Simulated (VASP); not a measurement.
# LaTl (Pm-3m) in VASP: further runs, part 2 of 2

VASP 6.6.1. Earlier steps stand in the parts before.

## (4) Single point, PBEsol (volume scaled by 1.01)

The input, INCAR:

```
PREC = Accurate
ENCUT = 520
EDIFF = 1E-6
ISMEAR = -1
SIGMA = 0.05
LREAL = False
LASPH = True
NELM = 100
ALGO = Normal
ISIF = 2
LWAVE = False
LCHARG = False
GGA = PS
NBANDS = 19
```

The input, KPOINTS:

```
Automatic mesh
0
Gamma
  10 10 10
```

The input, POSCAR:

```
LaTl
1.0
    3.9490765080      0.0000000000      0.0000000000
    0.0000000000      3.9490765080      0.0000000000
    0.0000000000      0.0000000000      3.9490765080
La Tl
1 1
Direct
    0.0000000000      0.0000000000      0.0000000000
    0.5000000000      0.5000000000      0.5000000000
```

Potentials or basis: VASP PAW PBE potentials, release 64 (La, Tl_d).

Launch:

```console
cat potpaw_PBE.64/La/POTCAR potpaw_PBE.64/Tl_d/POTCAR > POTCAR
mpirun -np 1 vasp_std > vasp.out
```

OUTCAR:

```text
PREC = Accurate
   ENCUT = 520
   EDIFF = 1E-6
   ISMEAR = -1
   LREAL = False
   LASPH = True
   NELM = 100
   ISIF = 2
   GGA = PS

 ion  position               nearest neighbor table
   1  0.000  0.000  0.000-   2 3.42   2 3.42   2 3.42   2 3.42   2 3.42   2 3.42   2 3.42   2 3.42

   2  0.500  0.500  0.500-   1 3.42   1 3.42   1 3.42   1 3.42   1 3.42   1 3.42   1 3.42   1 3.42

  LATTYP: Found a simple cubic cell.
 ALAT       =     3.9490765080

  Lattice vectors:
[... 190 lines left out ...]
      2      -8.6213      2.00000
      3      -8.6213      2.00000
      4      -8.6213      2.00000
      5      -3.5277      2.00000
      6      -3.5277      2.00000
[... 505 lines left out ...]
      6      -3.4126      2.00000
[... 11 lines left out ...]
     18       9.6398      0.00000
     19       9.7470      0.00000

 [... further k-points ...]
[... 5 lines left out ...]
  --------------------------------------------------------------------------------------
  -------------------------------------------------------------------------------------
  Total       -0.4796378     -0.4796378     -0.4796378     -0.0000000     -0.0000000      0.0000000
  in kB      -12.4777798    -12.4777798    -12.4777798     -0.0000000     -0.0000000      0.0000000
  external PRESSURE =     -12.4777798 kB  Pullay stress =       0.0000000 kB

 VOLUME and BASIS-vectors are now :
 -----------------------------------------------------------------------------
  energy-cutoff  :      520.00
  volume of cell :       61.59
      direct lattice vectors                 reciprocal lattice vectors
     3.949076508  0.000000000  0.000000000     0.253223760  0.000000000  0.000000000
     0.000000000  3.949076508  0.000000000     0.000000000  0.253223760  0.000000000
     0.000000000  0.000000000  3.949076508     0.000000000  0.000000000  0.253223760

 POSITION                                       TOTAL-FORCE (eV/Angst)
 -----------------------------------------------------------------------------------
      0.00000      0.00000      0.00000         0.000000      0.000000      0.000000
      1.97454      1.97454      1.97454         0.000000      0.000000      0.000000
 -----------------------------------------------------------------------------------
    total drift:                                0.000000      0.000000      0.000000

  FREE ENERGIE OF THE ION-ELECTRON SYSTEM (eV)
  ---------------------------------------------------
  free  energy   TOTEN  =        -8.9079814699 eV

  energy  without entropy=       -8.8953691554  energy(sigma->0) =       -8.90167531
```

OSZICAR:

```text
N       E                     dE             d eps       ncg     rms          rms(c)
DAV:   1     0.214256525053E+03    0.21426E+03   -0.98853E+03  2248   0.178E+03
DAV:   2     0.129843432399E+02   -0.20127E+03   -0.18565E+03  2702   0.276E+02
DAV:   3    -0.764926045112E+01   -0.20634E+02   -0.19347E+02  2723   0.123E+02
DAV:   4    -0.906118281780E+01   -0.14119E+01   -0.13486E+01  3954   0.235E+01
DAV:   5    -0.910416013519E+01   -0.42977E-01   -0.42728E-01  2976   0.328E+00    0.317E+00
DAV:   6    -0.893412427972E+01    0.17004E+00   -0.53639E-01  3270   0.465E+00    0.205E+00
DAV:   7    -0.891095994215E+01    0.23164E-01   -0.64483E-02  2856   0.183E+00    0.113E+00
DAV:   8    -0.890704118773E+01    0.39188E-02   -0.13766E-02  3372   0.798E-01    0.107E-01
DAV:   9    -0.890745063611E+01   -0.40945E-03   -0.14744E-03  4010   0.267E-01    0.760E-02
DAV:  10    -0.890789128464E+01   -0.44065E-03   -0.22685E-03  2738   0.262E-01    0.594E-02
DAV:  11    -0.890795319341E+01   -0.61909E-04   -0.57204E-04  4253   0.118E-01    0.247E-02
DAV:  12    -0.890797837951E+01   -0.25186E-04   -0.16961E-04  2777   0.703E-02    0.132E-02
DAV:  13    -0.890798100568E+01   -0.26262E-05   -0.29080E-05  4171   0.295E-02    0.780E-03
DAV:  14    -0.890798146990E+01   -0.46422E-06   -0.40675E-06  2918   0.127E-02
   1 F= -.89079815E+01 E0= -.89016753E+01  d E =-.126123E-01
```

stdout:

```text
POSCAR found type information on POSCAR LaTl
 POSCAR found :  2 types and       2 ions
 scaLAPACK will be used
 -----------------------------------------------------------------------------
|                                                                             |
|                                                                             |
|     You enforced a specific xc type in the INCAR file but a different       |
|     I HOPE YOU KNOW WHAT YOU ARE DOING!                                     |
|                                                                             |
 -----------------------------------------------------------------------------

 LDA part: xc-table for (Slater+PW92), standard interpolation
 POSCAR, INCAR and KPOINTS ok, starting setup
 FFT: planning ... GRIDC
 FFT: planning ... GRID_SOFT
 FFT: planning ... GRID
 WAVECAR not read
 entering main loop
```

Run time: 55 s. Hardware: 1 thread of Intel Xeon Platinum 8375C at 2.90GHz (Ice Lake), shared host; peak memory 0.23 GiB.

What came out:

| Item | Value |
| --- | --- |
| Free energy | -8.9080 eV |
| Pressure | -1.2 GPa |
| Band gap on the k mesh | none (metal or under the smearing width) |

Caveat: the PAW data sets were made with another functional, which shifts forces and pressure a little. The run has no spin-orbit coupling, so splittings on La, Tl are missing.

## (5) Summary

| cell | gap on the mesh (eV) | pressure (GPa) |
| --- | --- | --- |
| volume scaled by 0.94 | none | 2.9 |
| volume scaled by 0.98 | none | 0.3 |
| volume scaled by 1.01 | none | -1.2 |

Alike in all rows: task single point; level PBEsol; potentials or basis VASP PAW PBE potentials, release 64 (La, Tl_d); no spin polarisation; k mesh 10 × 10 × 10; cutoff (eV) 520; smearing fermi-dirac 0.05 eV.

Caveats: the PAW data sets were made with another functional, which shifts forces and pressure a little.

Total energies depend on the potentials used, so only differences within one code and one set of settings carry meaning.
